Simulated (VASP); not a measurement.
**How k-mesh and PAW data sets change a VASP run on CaF2 (Fluorite)**

Aim: find what the k-mesh and PAW data sets change for CaF2 (Fluorite), and what they cost. The series runs use r2SCAN. The k-mesh tried: 2 2 2; 3 3 3; 4 4 4; 5 5 5; 6 6 6; 8 8 8; 10 10 10; 13 13 13. The PAW data sets tried: minimal 64: Ca_pv F; recommended 64: Ca_sv F; recommended 54: Ca_sv F; gw 64: Ca_sv_GW F_GW; hard 64: Ca_sv F_h; soft 64: Ca_sv F_s. The start is a cell from a database of measured crystal structures.

Calculated with VASP 6.6.1; r2SCAN; plane waves and PAW (Ca_sv, F), in the first sound run; inputs show where later runs differ.

**1. The structure**

Symmetry: Fm-3m, No. 225, cubic system. Conventional cell: a = 5.462 Å, b = 5.462 Å, c = 5.462 Å, α = 90.00°, β = 90.00°, γ = 90.00°. Nearest to Ca lie 8 F at 2.37 Å. Nearest to F lie 4 Ca at 2.37 Å. Farther neighbours and most contacts between anions are not listed.

**2. K-mesh: 2 2 2**

The sum over the zone converges with the mesh, fast for insulators and slowly for metals. r2SCAN adds the kinetic-energy density, costs more than a GGA and is run with LASPH.

Input file INCAR:

```
SYSTEM = CaF2
PREC = Accurate
ENCUT = 520
EDIFF = 1E-06
NELM = 100
ISMEAR = -1
SIGMA = 0.05
LREAL = .FALSE.
ALGO = Normal
METAGGA = R2SCAN
LASPH = .TRUE.
NBANDS = 18
LORBIT = 11
LWAVE = .FALSE.
LCHARG = .FALSE.
NCORE = 4
ISIF = 2
```

Input file POSCAR:

```
CaF2
1.0
    0.0000000000      2.7310000000      2.7310000000
    2.7310000000      0.0000000000      2.7310000000
    2.7310000000      2.7310000000      0.0000000000
Ca F
1 2
Direct
    0.0000000000      0.0000000000      0.0000000000
    0.2500000000      0.2500000000      0.2500000000
    0.7500000000      0.7500000000      0.7500000000
```

Input file KPOINTS:

```
Automatic mesh
0
Gamma
2 2 2
0 0 0
```

The projector-augmented-wave data sets are Ca_sv and F (PBE family, release 64).

The run is started by

```
$ mpirun -np 4 vasp_std
```

The program printed:

```text
[banner, memory and clock lines left out]
running    4 mpi-ranks, on    1 nodes
 distrk:  each k-point on    4 cores,    1 groups
 distr:  one band on    4 cores,    1 groups

 POSCAR found type information on POSCAR CaF
 POSCAR found :  2 types and       3 ions
|                                                                             |
|               ----> ADVICE to this user running VASP <----                  |
|                                                                             |
|     You enforced a specific xc type in the INCAR file but a different       |
|     [... a line on the potential file left out ...]
|     I HOPE YOU KNOW WHAT YOU ARE DOING!                                     |
|                                                                             |

 LDA part: xc-table for (None), standard interpolation
 POSCAR, INCAR and KPOINTS ok, starting setup
 FFT: planning ... GRIDC
 FFT: planning ... GRID_SOFT
 FFT: planning ... GRID
 WAVECAR not read
 entering main loop
       N       E                     dE             d eps       ncg     rms          rms(c)
DAV:   1     0.211621322502E+03    0.21162E+03   -0.13958E+04   108   0.137E+03
DAV:   2    -0.208122599982E+02   -0.23243E+03   -0.21828E+03   122   0.361E+02
DAV:   3    -0.332721236032E+02   -0.12460E+02   -0.12402E+02   126   0.911E+01
DAV:   4    -0.337352009157E+02   -0.46308E+00   -0.46270E+00   180   0.126E+01
DAV:   5    -0.337375129260E+02   -0.23120E-02   -0.23120E-02   134   0.855E-01    0.708E+00
DAV:   6    -0.258854772542E+02    0.78520E+01   -0.27651E+00   132   0.156E+01    0.301E+00
DAV:   7    -0.259131134539E+02   -0.27636E-01   -0.10713E+00   118   0.744E+00    0.205E+00
DAV:   8    -0.259450772430E+02   -0.31964E-01   -0.51972E-01   108   0.573E+00    0.123E+00
DAV:   9    -0.259161749618E+02    0.28902E-01   -0.17318E-01   118   0.317E+00    0.969E-02
DAV:  10    -0.259164217285E+02   -0.24677E-03   -0.38918E-03   128   0.636E-01    0.107E-01
DAV:  11    -0.259164241634E+02   -0.24349E-05   -0.17499E-03   112   0.315E-01    0.356E-02
DAV:  12    -0.259164023294E+02    0.21834E-04   -0.90226E-05   148   0.767E-02    0.961E-03
DAV:  13    -0.259164003012E+02    0.20282E-05   -0.18842E-05   120   0.312E-02    0.342E-03
DAV:  14    -0.259163996741E+02    0.62708E-06   -0.93198E-07    60   0.802E-03
   1 F= -.25916400E+02 E0= -.25916400E+02  d E =-.927723E-10
```

Elapsed: 22 s, on 4 MPI ranks of AMD EPYC 7R43, shared host; peak memory 0.36 GiB; 79 s of CPU time.

The logs omit lines about the potential files and the build; timing stands in the text.

OUTCAR, selected parts (step 2):

```text
ion  position               nearest neighbor table
   1  0.000  0.000  0.000-   3 2.37   3 2.37   3 2.37   2 2.37   3 2.37   2 2.37   2 2.37   2 2.37

  LATTYP: Found a face centered cubic cell.
 ALAT       =     5.4620000000

 Subroutine GETGRP returns: Found 48 space group operations
 (whereof 48 operations were pure point group operations)

The static configuration has the point symmetry O_h .

 Found      3 irreducible k-points:

   k-points           NKPTS =      3   k-points in BZ     NKDIM =      3   number of bands    NBANDS=     18

   dimension x,y,z NGX =    30 NGY =   30 NGZ =   30
   dimension x,y,z NGXF=    60 NGYF=   60 NGZF=   60

   ENCUT  =  520.0 eV  38.22 Ry    6.18 a.u.   7.18  7.18  7.18*2*pi/ulx,y,z

   NELECT =      24.0000    total number of electrons

 k-points in reciprocal lattice and weights: Automatic mesh
   0.00000000  0.00000000  0.00000000       0.125
   0.50000000  0.00000000  0.00000000       0.500
   0.50000000  0.50000000  0.00000000       0.375

 average (electrostatic) potential at core
       1 -49.7791       2 -81.2445       3 -81.2445

 E-fermi :  -0.3680

 k-point     1 :       0.0000    0.0000    0.0000
  band No.  band energies     occupation
    ...
      8      -3.6208      2.00000
      9      -3.6208      2.00000
     10      -1.7771      2.00000
     11      -1.7771      2.00000
     12      -1.7771      2.00000
     13       6.4133      0.00000
     14       8.4597      0.00000
     15       8.4597      0.00000
     16      10.6156      0.00000
     17      10.6156      0.00000
    ...

 k-point     2 :       0.5000    0.0000    0.0000
  band No.  band energies     occupation
    ...
      8      -3.0209      2.00000
      9      -2.7883      2.00000
     10      -2.7623      2.00000
     11      -2.3557      2.00000
     12      -2.3557      2.00000
     13       8.6524      0.00000
     14       8.6524      0.00000
     15       9.1194      0.00000
     16       9.6915      0.00000
     17      10.3380      0.00000
    ...

 k-point     3 :       0.5000    0.5000    0.0000
  band No.  band energies     occupation
    ...
      8      -3.1732      2.00000
      9      -3.1732      2.00000
     10      -1.8742      2.00000
     11      -1.8742      2.00000
     12      -1.5182      2.00000
     13       7.2136      0.00000
     14       8.8932      0.00000
     15       9.3838      0.00000
     16      10.2468      0.00000
     17      10.2468      0.00000
    ...

  Total       -0.0364995     -0.0364995     -0.0364995      0.0000000     -0.0000000      0.0000000
  in kB       -1.4354958     -1.4354958     -1.4354958      0.0000000     -0.0000000      0.0000000
  external PRESSURE =      -1.4354958 kB  Pullay stress =       0.0000000 kB

  energy-cutoff  :      520.00
  volume of cell :       40.74
      direct lattice vectors                 reciprocal lattice vectors
     0.000000000  2.731000000  2.731000000    -0.183083120  0.183083120  0.183083120
     2.731000000  0.000000000  2.731000000     0.183083120 -0.183083120  0.183083120
     2.731000000  2.731000000  0.000000000     0.183083120  0.183083120 -0.183083120

 POSITION                                       TOTAL-FORCE (eV/Angst)
 -----------------------------------------------------------------------------------
      0.00000      0.00000      0.00000        -0.000000     -0.000000      0.000000
      1.36550      1.36550      1.36550        -0.000000     -0.000000     -0.000000
      4.09650      4.09650      4.09650         0.000000      0.000000      0.000000
 -----------------------------------------------------------------------------------
    total drift:                                0.000000     -0.000000      0.000000

  FREE ENERGIE OF THE ION-ELECTRON SYSTEM (eV)
  ---------------------------------------------------
  free  energy   TOTEN  =       -25.9163996741 eV

  energy  without entropy=      -25.9163996740  energy(sigma->0) =      -25.91639967

 total charge
# of ion       s       p       d       tot
------------------------------------------
    1        2.016   5.873   0.192   8.081
    2        1.736   4.419   0.000   6.156
    3        1.736   4.419   0.000   6.156
--------------------------------------------------
tot          5.489  14.711   0.192  20.392
```

The gap is read on the k-mesh alone, so it is an upper bound where the band edges lie off the mesh. The PAW data sets were made with PBE, which is usual practice but a small mismatch for other functionals.

This step gave:

* SCF cycles: 14
* electrons: 24
* bands: 18
* irreducible k-points: 3
* symmetry operations: 48
* free energy (TOTEN): -25.92 eV
* Fermi energy: -0.368 eV
* pressure: -0.1435 GPa
* metallic: no
* valence top at k: 0.5, 0.5, 0
* conduction bottom at k: 0, 0, 0
* least direct gap at k: 0, 0, 0
* gap on the k-mesh: 7.931 eV
* least direct gap on the k-mesh: 8.190 eV

The series starts at -8.6388 eV an atom and -0.14 GPa, after 14 cycles in 22 s.

**3. K-mesh: 3 3 3**

INCAR: that of step 2 with these lines changed.

```diff
@@ -15,3 +15,4 @@
 LCHARG = .FALSE.
-NCORE = 4
+KPAR = 2
+NCORE = 2
 ISIF = 2
```

POSCAR is that of step 2.

Input file KPOINTS:

```
Automatic mesh
0
Gamma
3 3 3
0 0 0
```

The run is started by

```
$ mpirun -np 4 vasp_std
```

The program printed:

```text
[banner, memory and clock lines left out]
running    4 mpi-ranks, on    1 nodes
[...]
[... a notice as in an earlier step ...]

 LDA part: xc-table for (None), standard interpolation
 POSCAR, INCAR and KPOINTS ok, starting setup
[...]
entering main loop
       N       E                     dE             d eps       ncg     rms          rms(c)
DAV:   1     0.209222667771E+03    0.20922E+03   -0.14270E+04   144   0.137E+03
DAV:   2    -0.226675012888E+02   -0.23189E+03   -0.22820E+03   178   0.362E+02
DAV:   3    -0.333095713340E+02   -0.10642E+02   -0.10617E+02   154   0.827E+01
DAV:   4    -0.337615853978E+02   -0.45201E+00   -0.45174E+00   260   0.131E+01
[...]
DAV:  11    -0.259488270262E+02    0.97628E-04   -0.25367E-03   150   0.384E-01    0.429E-02
DAV:  12    -0.259487909727E+02    0.36054E-04   -0.19141E-04   180   0.112E-01    0.438E-03
DAV:  13    -0.259487909206E+02    0.52031E-07   -0.90166E-06   176   0.255E-02
   1 F= -.25948791E+02 E0= -.25948791E+02  d E =-.338074E-11
```

Run time: 20 s. Hardware: 4 MPI ranks; peak memory 0.43 GiB; 73 s of CPU time.

Parts of OUTCAR (step 3):

```text
  Total       -0.1553273     -0.1553273     -0.1553273      0.0000000      0.0000000      0.0000000
  in kB       -6.1089039     -6.1089039     -6.1089039      0.0000000      0.0000000      0.0000000
  external PRESSURE =      -6.1089039 kB  Pullay stress =       0.0000000 kB

 POSITION                                       TOTAL-FORCE (eV/Angst)
 -----------------------------------------------------------------------------------
      0.00000      0.00000      0.00000        -0.000000      0.000000      0.000000
      1.36550      1.36550      1.36550        -0.000000     -0.000000     -0.000000
      4.09650      4.09650      4.09650         0.000000      0.000000      0.000000
 -----------------------------------------------------------------------------------
    total drift:                                0.000000     -0.000000      0.000000

  FREE ENERGIE OF THE ION-ELECTRON SYSTEM (eV)
  ---------------------------------------------------
  free  energy   TOTEN  =       -25.9487909206 eV

  energy  without entropy=      -25.9487909206  energy(sigma->0) =      -25.94879092

[... 1 part as in an earlier step ...]

[... 2 further parts left out ...]
[key lines of the parts left out:]
E-fermi :  -0.3545
```

Against the run before the energy moves by -10.80 meV an atom and the pressure by -0.47 GPa, after 13 cycles in 20 s.

**4. K-mesh: 4 4 4**

INCAR: that of step 3 with these lines changed.

```diff
@@ -15,4 +15,3 @@
 LCHARG = .FALSE.
-KPAR = 2
-NCORE = 2
+KPAR = 4
 ISIF = 2
```

POSCAR is that of step 3.

Input file KPOINTS:

```
Automatic mesh
0
Gamma
4 4 4
0 0 0
```

The run is started by

```
$ mpirun -np 4 vasp_std
```

The program printed:

```text
[banner, memory and clock lines left out]
running    4 mpi-ranks, on    1 nodes
[...]
[... a notice as in an earlier step ...]

 LDA part: xc-table for (None), standard interpolation
 POSCAR, INCAR and KPOINTS ok, starting setup
[...]
entering main loop
       N       E                     dE             d eps       ncg     rms          rms(c)
DAV:   1     0.216223748097E+03    0.21622E+03   -0.13813E+04   288   0.138E+03
DAV:   2    -0.232723752673E+02   -0.23950E+03   -0.23616E+03   352   0.382E+02
DAV:   3    -0.333332160860E+02   -0.10061E+02   -0.10038E+02   334   0.827E+01
DAV:   4    -0.337603832067E+02   -0.42717E+00   -0.42658E+00   470   0.121E+01
[...]
DAV:  12    -0.259493276773E+02    0.58354E-04   -0.27166E-04   320   0.127E-01    0.510E-03
DAV:  13    -0.259493274707E+02    0.20662E-06   -0.12546E-05   368   0.302E-02    0.422E-03
DAV:  14    -0.259493270472E+02    0.42353E-06   -0.86062E-07   172   0.728E-03
   1 F= -.25949327E+02 E0= -.25949327E+02  d E =-.122405E-10
```

It took 35 s on 4 MPI ranks; peak memory 0.56 GiB; 2.2 min of CPU time.

OUTCAR, selected parts (step 4):

```text
  Total       -0.1410931     -0.1410931     -0.1410931      0.0000000     -0.0000000      0.0000000
  in kB       -5.5490817     -5.5490817     -5.5490817      0.0000000     -0.0000000      0.0000000
  external PRESSURE =      -5.5490817 kB  Pullay stress =       0.0000000 kB

 POSITION                                       TOTAL-FORCE (eV/Angst)
 -----------------------------------------------------------------------------------
      0.00000      0.00000      0.00000         0.000000     -0.000000      0.000000
      1.36550      1.36550      1.36550         0.000000      0.000000     -0.000000
      4.09650      4.09650      4.09650        -0.000000     -0.000000     -0.000000
 -----------------------------------------------------------------------------------
    total drift:                                0.000000     -0.000000      0.000000

  FREE ENERGIE OF THE ION-ELECTRON SYSTEM (eV)
  ---------------------------------------------------
  free  energy   TOTEN  =       -25.9493270472 eV

  energy  without entropy=      -25.9493270472  energy(sigma->0) =      -25.94932705

[... 1 part as in an earlier step ...]

[... 2 further parts left out ...]
[key lines of the parts left out:]
E-fermi :  -0.3727
```

Against the run before the energy moves by -0.18 meV an atom and the pressure by +0.06 GPa, after 14 cycles in 35 s.

**5. K-mesh: 5 5 5**

INCAR is that of step 4.

POSCAR is that of step 4.

Input file KPOINTS:

```
Automatic mesh
0
Gamma
5 5 5
0 0 0
```

The run is started by

```
$ mpirun -np 4 vasp_std
```

The program printed:

```text
[... set-up lines as in an earlier step ...]
 entering main loop
       N       E                     dE             d eps       ncg     rms          rms(c)
DAV:   1     0.200259787665E+03    0.20026E+03   -0.13925E+04   360   0.138E+03
DAV:   2    -0.230286754202E+02   -0.22329E+03   -0.21523E+03   434   0.364E+02
DAV:   3    -0.333607370964E+02   -0.10332E+02   -0.10305E+02   404   0.849E+01
DAV:   4    -0.337610667268E+02   -0.40033E+00   -0.39993E+00   598   0.123E+01
[...]
DAV:  12    -0.259493362340E+02    0.40955E-04   -0.19385E-04   422   0.113E-01    0.570E-03
DAV:  13    -0.259493359488E+02    0.28518E-06   -0.13092E-05   424   0.294E-02    0.435E-03
DAV:  14    -0.259493353007E+02    0.64811E-06   -0.11864E-06   208   0.861E-03
   1 F= -.25949335E+02 E0= -.25949335E+02  d E =-.592208E-11
```

Elapsed: 36 s, on 4 MPI ranks; peak memory 0.53 GiB; 2.3 min of CPU time.

Parts of OUTCAR (step 5):

```text
  Total       -0.1394823     -0.1394823     -0.1394823     -0.0000000      0.0000000      0.0000000
  in kB       -5.4857310     -5.4857310     -5.4857310     -0.0000000      0.0000000      0.0000000
  external PRESSURE =      -5.4857310 kB  Pullay stress =       0.0000000 kB

 POSITION                                       TOTAL-FORCE (eV/Angst)
 -----------------------------------------------------------------------------------
      0.00000      0.00000      0.00000         0.000000      0.000000      0.000000
      1.36550      1.36550      1.36550         0.000000      0.000000      0.000000
      4.09650      4.09650      4.09650        -0.000000     -0.000000     -0.000000
 -----------------------------------------------------------------------------------
    total drift:                                0.000000     -0.000000      0.000000

  FREE ENERGIE OF THE ION-ELECTRON SYSTEM (eV)
  ---------------------------------------------------
  free  energy   TOTEN  =       -25.9493353007 eV

  energy  without entropy=      -25.9493353007  energy(sigma->0) =      -25.94933530

[... 1 part as in an earlier step ...]

[... 2 further parts left out ...]
[key lines of the parts left out:]
E-fermi :  -0.3683
```

Against the run before the energy stays within 0.01 meV an atom; the pressure moves by +0.01 GPa, after 14 cycles in 36 s.

**6. K-mesh: 6 6 6**

INCAR is that of step 5.

POSCAR is that of step 5.

Input file KPOINTS:

```
Automatic mesh
0
Gamma
6 6 6
0 0 0
```

The run is started by

```
$ mpirun -np 4 vasp_std
```

The program printed:

```text
[... set-up lines as in an earlier step ...]
 entering main loop
       N       E                     dE             d eps       ncg     rms          rms(c)
DAV:   1     0.214734556667E+03    0.21473E+03   -0.14056E+04   576   0.139E+03
DAV:   2    -0.222495791646E+02   -0.23698E+03   -0.23301E+03   708   0.372E+02
DAV:   3    -0.333398156654E+02   -0.11090E+02   -0.11066E+02   638   0.863E+01
DAV:   4    -0.337590779013E+02   -0.41926E+00   -0.41875E+00   950   0.132E+01
[...]
DAV:  12    -0.259494370912E+02    0.44921E-04   -0.21730E-04   674   0.118E-01    0.480E-03
DAV:  13    -0.259494370131E+02    0.78108E-07   -0.11299E-05   708   0.283E-02    0.455E-03
DAV:  14    -0.259494363764E+02    0.63668E-06   -0.12252E-06   370   0.856E-03
   1 F= -.25949436E+02 E0= -.25949436E+02  d E =-.477693E-10
```

Wall time 50 s (4 MPI ranks); peak memory 0.55 GiB; 3.2 min of CPU time.

OUTCAR, selected parts (step 6):

```text
  Total       -0.1394847     -0.1394847     -0.1394847      0.0000000     -0.0000000      0.0000000
  in kB       -5.4858276     -5.4858276     -5.4858276      0.0000000     -0.0000000      0.0000000
  external PRESSURE =      -5.4858276 kB  Pullay stress =       0.0000000 kB

 POSITION                                       TOTAL-FORCE (eV/Angst)
 -----------------------------------------------------------------------------------
      0.00000      0.00000      0.00000        -0.000000      0.000000      0.000000
      1.36550      1.36550      1.36550         0.000000      0.000000     -0.000000
      4.09650      4.09650      4.09650        -0.000000     -0.000000      0.000000
 -----------------------------------------------------------------------------------
    total drift:                                0.000000     -0.000000      0.000000

  FREE ENERGIE OF THE ION-ELECTRON SYSTEM (eV)
  ---------------------------------------------------
  free  energy   TOTEN  =       -25.9494363764 eV

  energy  without entropy=      -25.9494363764  energy(sigma->0) =      -25.94943638

[... 1 part as in an earlier step ...]

[... 2 further parts left out ...]
[key lines of the parts left out:]
E-fermi :  -0.4723
```

Against the run before the energy moves by -0.03 meV an atom while the pressure stays within 0.01 GPa, after 14 cycles in 50 s.

(Part 1 of 3 ends here.)

[Lines on the potential files, build, host, timing and source positions are cut from VASP's logs without a mark.]

[Logs are printed without paths, hosts, clocks, repeated set-up lines and the standing remarks that a program may print on its own settings, such as how far it seeks lower states.]

[Hosts, paths, dates, database ids (printed as entryN), source tags and the programs' standing remarks are cut or masked in the printed files.]

[A measured line is paired with the nearest computed mode of its activity, which favours agreement.]

[In band tables of VASP the shares of atoms and orbitals are scaled to a sum of 1 inside the atoms' spheres.]
